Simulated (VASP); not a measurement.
# BaAlSi (P-6m2) in VASP: single point with r2SCAN

Aim: the single point of BaAlSi with r2SCAN.

Everything below comes from runs of VASP 6.6.1. Logs are shortened: lines on timing, memory, paths and dates and some standing lists are left out, and cuts for length are marked.

## 1. The cell of the first run

The structure is hexagonal, space group P-6m2 (No. 187). Conventional cell: a = 4.306 Å, b = 4.306 Å, c = 5.204 Å, α = 90.00°, β = 90.00°, γ = 120.00°. Ba (site symmetry -6m2) has 6 Si at 3.60 Å and 6 Al at 3.60 Å and 6 Ba at 4.31 Å within 4.7 Å. Within 3.3 Å of Al (site symmetry -6m2) lie 3 Si at 2.49 Å. Si (site symmetry -6m2) has 3 Al at 2.49 Å within 3.3 Å.

## 2. Single point, r2SCAN

Contents of POSCAR:

```
BaAlSi
1.0
    4.3056870416      0.0000000000      0.0000000000
   -2.1528435208      3.7288343588      0.0000000000
    0.0000000000      0.0000000000      5.2041930868
Ba Al Si
1 1 1
Direct
    0.6666666667      0.3333333333      0.0000000000
    0.0000000000      0.0000000000      0.5000000000
    0.3333333333      0.6666666667      0.5000000000
```

Contents of INCAR.step1:

```
PREC     = Accurate       # precision mode
ENCUT    = 520            # plane-wave cutoff, eV
ISMEAR   = 0              # smearing method
SIGMA    = 0.1            # smearing width, eV
LREAL    = F              # projectors in reciprocal space
LASPH    = T              # aspherical terms in the spheres
NELM     = 100            # most SCF steps
NBANDS   = 16             # bands
GGA      = PE             # functional
ALGO     = Normal         # electronic algorithm
EDIFF    = 1E-4           # SCF threshold, eV
LWAVE    = T              # write WAVECAR
LCHARG   = F              # write CHGCAR
```

Contents of INCAR.step2:

```
PREC     = Accurate       # precision mode
ENCUT    = 520            # plane-wave cutoff, eV
EDIFF    = 1E-6           # SCF threshold, eV
ISMEAR   = 0              # smearing method
SIGMA    = 0.1            # smearing width, eV
LREAL    = F              # projectors in reciprocal space
LASPH    = T              # aspherical terms in the spheres
NELM     = 100            # most SCF steps
ALGO     = Normal         # electronic algorithm
ISIF     = 2              # what is computed and relaxed
LWAVE    = F              # write WAVECAR
LCHARG   = F              # write CHGCAR
METAGGA  = R2SCAN         # meta-GGA
LMIXTAU  = T            
NBANDS   = 16             # bands
ISTART   = 1
```

Contents of KPOINTS:

```
regular mesh
0
Gamma
  12 12 10
```

Potentials or basis: VASP PAW PBE potentials, release 64 (Ba_sv, Al, Si).

Launch:

```sh
> cat potpaw_PBE.64/Ba_sv/POTCAR potpaw_PBE.64/Al/POTCAR potpaw_PBE.64/Si/POTCAR > POTCAR
> cp INCAR.step1 INCAR
> mpirun -np 1 vasp_std > vasp.out
> cp INCAR.step2 INCAR
> mpirun -np 1 vasp_std > vasp.out
```

OUTCAR:

```text
PREC = Accurate
   ENCUT = 520
   EDIFF = 1E-6
   ISMEAR = 0
   LREAL = F
   LASPH = T
   NELM = 100
   ISIF = 2
   METAGGA = R2SCAN
   ISTART = 1

 ion  position               nearest neighbor table
   1  0.667  0.333  0.000-   3 3.60   3 3.60   2 3.60   2 3.60   3 3.60   3 3.60   2 3.60   2 3.60
                             2 3.60   2 3.60   3 3.60   3 3.60
   2  0.000  0.000  0.500-   3 2.49   3 2.49   3 2.49   1 3.60   1 3.60   1 3.60   1 3.60   1 3.60
                             1 3.60
   3  0.333  0.667  0.500-   2 2.49   2 2.49   2 2.49   1 3.60   1 3.60   1 3.60   1 3.60   1 3.60
                             1 3.60

  LATTYP: Found a hexagonal cell.
 ALAT       =     4.3056870416
 C/A-ratio  =     1.2086789022

  Lattice vectors:

 A1 = (   4.3056870416,   0.0000000000,   0.0000000000)
 A2 = (  -2.1528435208,   3.7288343588,   0.0000000000)
 A3 = (   0.0000000000,   0.0000000000,   5.2041930868)

Analysis of symmetry for initial positions (statically):
=====================================================================
 Subroutine PRICEL returns:
 Original cell was already a primitive cell.

 Routine SETGRP: Setting up the symmetry group for a
 hexagonal supercell.

 Subroutine GETGRP returns: Found 12 space group operations
 (whereof 12 operations were pure point group operations)
 out of a pool of 24 trial point group operations.

The static configuration has the point symmetry D_3h.

Analysis of symmetry for dynamics (positions and initial velocities):
=====================================================================
 Subroutine PRICEL returns:
 Original cell was already a primitive cell.

 Routine SETGRP: Setting up the symmetry group for a
 hexagonal supercell.

 Subroutine GETGRP returns: Found 12 space group operations
 (whereof 12 operations were pure point group operations)
 out of a pool of 24 trial point group operations.

The dynamic configuration has the point symmetry D_3h.

 Subroutine INISYM returns: Found 12 space group operations
 (whereof 12 operations are pure point group operations),
 and found     1 'primitive' translations

----------------------------------------------------------------------------------------

                                     Primitive cell

  volume of cell :      83.5543

  direct lattice vectors                    reciprocal lattice vectors
     4.305687042  0.000000000  0.000000000     0.232250972  0.134090161  0.000000000
    -2.152843521  3.728834359  0.000000000     0.000000000  0.268180322  0.000000000
     0.000000000  0.000000000  5.204193087     0.000000000  0.000000000  0.192152747

  length of vectors
     4.305687042  4.305687042  5.204193087     0.268180322  0.268180322  0.192152747

  position of ions in fractional coordinates (direct lattice)
     0.666666667  0.333333333  0.000000000
     0.000000000  0.000000000  0.500000000
     0.333333333  0.666666667  0.500000000

  ion indices of the primitive-cell ions
   primitive index   ion index
                 1           1
                 2           2
                 3           3

----------------------------------------------------------------------------------------

 KPOINTS: regular mesh

Automatic generation of k-mesh.
 Grid dimensions read from file:
 generate k-points for:   12   12   10

 Generating k-lattice:

  Cartesian coordinates                     Fractional coordinates (reciprocal lattice)
     0.019354248  0.011174180  0.000000000     0.083333333  0.000000000  0.000000000
     0.000000000  0.022348360  0.000000000     0.000000000  0.083333333  0.000000000
     0.000000000  0.000000000  0.019215275     0.000000000  0.000000000  0.100000000

  Length of vectors
     0.022348360  0.022348360  0.019215275

  Shift w.r.t. Gamma in fractional coordinates (k-lattice)
     0.000000000  0.000000000  0.000000000

 Subroutine IBZKPT returns following result:
 ===========================================

 Found    114 irreducible k-points:

 Following reciprocal coordinates:
            Coordinates               Weight
  0.000000  0.000000  0.000000      1.000000
  0.083333 -0.000000  0.000000      6.000000
  0.166667 -0.000000  0.000000      6.000000
  0.250000  0.000000  0.000000      6.000000
  0.333333 -0.000000  0.000000      6.000000
  0.416667  0.000000  0.000000      6.000000
[... 16 lines left out ...]
  0.250000  0.000000  0.100000     12.000000
  0.333333 -0.000000  0.100000     12.000000
 [... further k-points ...]
   k-points           NKPTS =    114   k-points in BZ     NKDIM =    114   number of bands    NBANDS=     16
   number of dos      NEDOS =    301   number of ions     NIONS =      3
   total plane-waves  NPLWV =  40960
   dimension x,y,z NGX =    32 NGY =   32 NGZ =   40
   dimension x,y,z NGXF=    64 NGYF=   64 NGZF=   80
   ions per type =               1   1   1
   NGX,Y,Z   is equivalent  to a cutoff of  12.36, 12.36, 12.78 a.u.
   NGXF,Y,Z  is equivalent  to a cutoff of  24.71, 24.71, 25.56 a.u.
 SYSTEM =  unknown system
   PREC   = accura    normal or accurate (medium, high low for compatibility)
   ISTART =      1    job   : 0-new  1-cont  2-samecut
   ICHARG =      0    charge: 1-file 2-atom 10-const
   ISPIN  =      1    spin polarized calculation?
   LNONCOLLINEAR =      F non collinear calculations
   LSORBIT =      F    spin-orbit coupling
   LASPH  =      T    aspherical Exc in radial PAW
   ENCUT  =  520.0 eV  38.22 Ry    6.18 a.u.   8.01  8.01  9.68*2*pi/ulx,y,z
   NELM   =    100;   NELMIN=  2; NELMDL=  0     # of ELM steps
   EDIFF  = 0.1E-05   stopping-criterion for ELM
   LREAL  =      F    real-space projection
   EDIFFG = 0.1E-04   stopping-criterion for IOM
   NSW    =      0    number of steps for IOM
   IBRION =     -1    ionic relax: 0-MD 1-quasi-New 2-CG
   NFREE  =      0    steps in history (QN), initial steepest desc. (CG)
   ISIF   =      2    stress and relaxation
   ISYM   =      2    0-nonsym 1-usesym 2-fastsym
   POTIM  = 0.5000    time-step for ionic-motion
   TEBEG  =    0.0;   TEEND  =   0.0 temperature during run
   PSTRESS=    0.0 pullay stress
   NELECT =      17.0000    total number of electrons
   NUPDOWN=      -1.0000    fix difference up-down
   EMIN   =  10.00;   EMAX   =-10.00  energy-range for DOS
   EFERMI =   0.00;   METHOD = LEGACY
   ISMEAR =     0;   SIGMA  =   0.10  broadening in eV -4-tet -1-fermi 0-gaus
   EFERMI_NEDOS =   21; number of points for ismear=-14 and -15
   IALGO  =     38    algorithm
   IMIX   =      4    mixing-type and parameters
     AMIX     =   0.40;   BMIX     =  1.00
     AMIX_MAG =   1.60;   BMIX_MAG =  1.00
  volume/ion in A,a.u.               =      27.85       187.95
  Fermi-wavevector in a.u.,A,eV,Ry     =   0.962871  1.819563 12.614244  0.927121
  Thomas-Fermi vector in A             =   2.092368
   LORBIT       =      0    0 simple, 1 ext, 2 COOP (PROOUT), +10 PAW based schemes
   METAGGA = R2SCAN    functional components
   LHFCALC =     F    Hartree Fock is set to
   AEXX    =    0.0000 exact exchange contribution
   IVDW    =     0    specifies the selected vdW correction
   LEPSILON=     F    determine dielectric tensor
   LRPA    =     F    only Hartree local field effects (RPA)
 non-spin polarized calculation
 Gauss-broadening in eV      SIGMA  =   0.10
  energy-cutoff  :      520.00
  volume of cell :       83.55
 maximum number of plane-waves:      2292
   NGX = 17   NGY = 17   NGZ = 19

 number of electron      17.0000000 magnetization

 Free energy of the ion-electron system (eV)
  ---------------------------------------------------
  ext. energy  EPLUGINS =         0.00000000
  ---------------------------------------------------
  free energy    TOTEN  =       -43.30328830 eV

  energy without entropy =      -43.29785426  energy(sigma->0) =      -43.30057128

 E-fermi :   4.3396     XC(G=0):  -9.4788

 val. band max:        4.3199077552   @ k =   0.4167   0.1667   0.1000
 cond. band min:       4.3420264411   @ k =   0.2500   0.1667   0.3000
 fundamental gap:      0.0221186859
 Fermi energy:         4.3395854719

 k-point     1 :       0.0000    0.0000    0.0000
  band No.  band energies     occupation
      1     -24.5764      2.00000
      2      -9.4952      2.00000
      3      -9.1726      2.00000
      4      -9.1726      2.00000
      5      -5.4604      2.00000
      6       2.6372      2.00000
[... 8 lines left out ...]
     15       8.5989      0.00000
     16       8.5989      0.00000

 k-point     2 :       0.0833   -0.0000    0.0000
  band No.  band energies     occupation
      1     -24.5732      2.00000
      2      -9.4866      2.00000
      3      -9.2192      2.00000
      4      -9.1814      2.00000
      5      -5.3766      2.00000
      6       2.4854      2.00000
[... 8 lines left out ...]
     15       8.4455      0.00000
     16       8.6287      0.00000

 k-point     3 :       0.1667   -0.0000    0.0000
  band No.  band energies     occupation
      1     -24.5643      2.00000
      2      -9.4632      2.00000
      3      -9.3414      2.00000
      4      -9.2055      2.00000
      5      -5.1370      2.00000
      6       1.4763      2.00000
[... 8 lines left out ...]
     15       8.2133      0.00000
     16       9.2295      0.00000

 k-point     4 :       0.2500    0.0000    0.0000
  band No.  band energies     occupation
      1     -24.5521      2.00000
      2      -9.4978      2.00000
      3      -9.4308      2.00000
      4      -9.2380      2.00000
      5      -4.7698      2.00000
      6       0.4507      2.00000
[... 8 lines left out ...]
     15       9.0321      0.00000
     16      10.1199      0.00000
[... 324 lines left out ...]
 k-point    22 :       0.1667   -0.0000    0.1000
  band No.  band energies     occupation
      1     -24.5640      2.00000
      2      -9.4889      2.00000
      3      -9.3368      2.00000
      4      -9.2046      2.00000
      5      -5.0831      2.00000
      6       1.4783      2.00000
[... 8 lines left out ...]
     15       8.5293      0.00000
     16       9.0686      0.00000

 k-point    23 :       0.2500    0.0000    0.1000
  band No.  band energies     occupation
      1     -24.5518      2.00000
      2      -9.4999      2.00000
      3      -9.4442      2.00000
      4      -9.2370      2.00000
      5      -4.7338      2.00000
      6       0.4528      2.00000
[... 8 lines left out ...]
     15       8.9700      0.00000
     16       9.9265      0.00000

 k-point    24 :       0.3333   -0.0000    0.1000
  band No.  band energies     occupation
      1     -24.5396      2.00000
      2      -9.6400      2.00000
      3      -9.4128      2.00000
      4      -9.2690      2.00000
      5      -4.3012      2.00000
      6      -0.4811      2.00000
[... 8 lines left out ...]
     15      10.0236      0.00000
     16      11.0446      0.00000

 [... further k-points ...]

------------------------ aborting loop because EDIFF is reached ----------------------------------------

  FORCE on cell =-STRESS in cart. coord.  units (eV):
  Direction    XX          YY          ZZ          XY          YZ          ZX
  --------------------------------------------------------------------------------------
  -------------------------------------------------------------------------------------
  Total        0.1146329      0.1146329      0.1619611      0.0000000      0.0000000      0.0000000
  in kB        2.1981170      2.1981170      3.1056492      0.0000000      0.0000000      0.0000000
  external PRESSURE =       2.5006277 kB  Pullay stress =       0.0000000 kB

 VOLUME and BASIS-vectors are now :
 -----------------------------------------------------------------------------
  energy-cutoff  :      520.00
  volume of cell :       83.55
      direct lattice vectors                 reciprocal lattice vectors
     4.305687042  0.000000000  0.000000000     0.232250972  0.134090161  0.000000000
    -2.152843521  3.728834359  0.000000000     0.000000000  0.268180322  0.000000000
     0.000000000  0.000000000  5.204193087     0.000000000  0.000000000  0.192152747

 POSITION                                       TOTAL-FORCE (eV/Angst)
 -----------------------------------------------------------------------------------
      2.15284      1.24294      0.00000        -0.000000     -0.000000      0.000000
      0.00000      0.00000      2.60210        -0.000000      0.000000      0.000000
     -0.00000      2.48589      2.60210         0.000000     -0.000000      0.000000
 -----------------------------------------------------------------------------------
    total drift:                                0.000005     -0.000003     -0.000000

  FREE ENERGIE OF THE ION-ELECTRON SYSTEM (eV)
  ---------------------------------------------------
  free  energy   TOTEN  =       -43.3032883013 eV

  energy  without entropy=      -43.2978542569  energy(sigma->0) =      -43.30057128
```

It took 6.4 min on 1 thread of Intel Xeon Platinum 8259CL at 2.50GHz (Skylake/Cascade Lake), shared host; peak memory 0.33 GiB.

What came out:

* Free energy: -43.3033 eV
* Pressure: 0.3 GPa
* Band gap on the k mesh: zero (an odd number of electrons rules out a gap without spin polarisation)

Levels at points of the mesh, in eV from the Fermi level:
| k point | band 4 | band 5 | band 6 | band 7 | band 8 | band 9 | band 10 | band 11 | band 12 | band 13 |
| --- | --- | --- | --- | --- | --- | --- | --- | --- | --- | --- |
| (0.00, 0.00, 0.00) | -13.51 | -9.80 | -1.70 | -1.28 | -1.28 | -0.27 | 1.01 | 2.77 | 2.77 | 4.07 |
| (0.50, 0.00, 0.00) | -13.64 | -7.96 | -5.91 | -2.05 | -1.97 | -0.48 | 1.24 | 2.61 | 2.84 | 4.15 |
| (0.00, 0.00, 0.50) | -13.50 | -9.02 | -3.68 | -1.02 | -1.02 | 1.48 | 1.54 | 1.54 | 2.28 | 2.40 |
| (0.50, 0.00, 0.50) | -13.63 | -8.25 | -5.49 | -2.50 | -1.54 | -0.67 | 1.15 | 3.38 | 4.21 | 5.44 |

Caveat: the PAW data sets were made with another functional, which shifts forces and pressure a little; spin-orbit coupling is left out, which moves the levels of the heavy elements.

The gap in the log of VASP goes by the Fermi energy; the results here count the filled bands.